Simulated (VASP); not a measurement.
AlOs, 2 atoms in the cell. Symmetry: Pm-3m, No. 221, cubic system. Conventional cell: a = 2.998 Å, b = 2.998 Å, c = 2.998 Å, α = 90.00°, β = 90.00°, γ = 90.00°. Al (site symmetry m-3m) has 8 Os at 2.60 Å and 6 Al at 3.00 Å within 3.4 Å. Os (site symmetry m-3m) has 8 Al at 2.60 Å and 6 Os at 3.00 Å within 3.4 Å. 

```yaml
Program: VASP 6.6.1
Task: relaxation of cell and atoms
Functional: LDA
Potentials_or_basis: VASP PAW LDA potentials, release 64 (Al, Os)
Cutoff: 600 eV
k_mesh: 9 × 9 × 9
Occupations: fermi-dirac, width 0.1 eV
Spin: no spin polarisation
Dipole_correction: no
Further_INCAR_settings: ALGO = Normal; EDIFF = 1e-06; IBRION = 2; EDIFFG = -0.03; NSW = 80; ISIF = 3
```

Potentials or basis: VASP PAW LDA potentials, release 64 (Al, Os).

Launch:

```console
$ cat potpaw_LDA.64/Al/POTCAR potpaw_LDA.64/Os/POTCAR > POTCAR
$ mpirun -np 1 vasp_std > vasp.out
```

Hardware: 1 thread of Intel(R) Xeon(R) Platinum 8259CL CPU @ 2.50GHz (Skylake/Cascade Lake) (shared host).

Q: How long does it take, and how much memory?

A: Wall time 13 s on 1 thread of Intel(R) Xeon(R) Platinum 8259CL CPU @ 2.50GHz (Skylake/Cascade Lake) (shared host), peak memory 0.14 GiB. Counts: scf iterations 25, k points 35, ion steps 3.
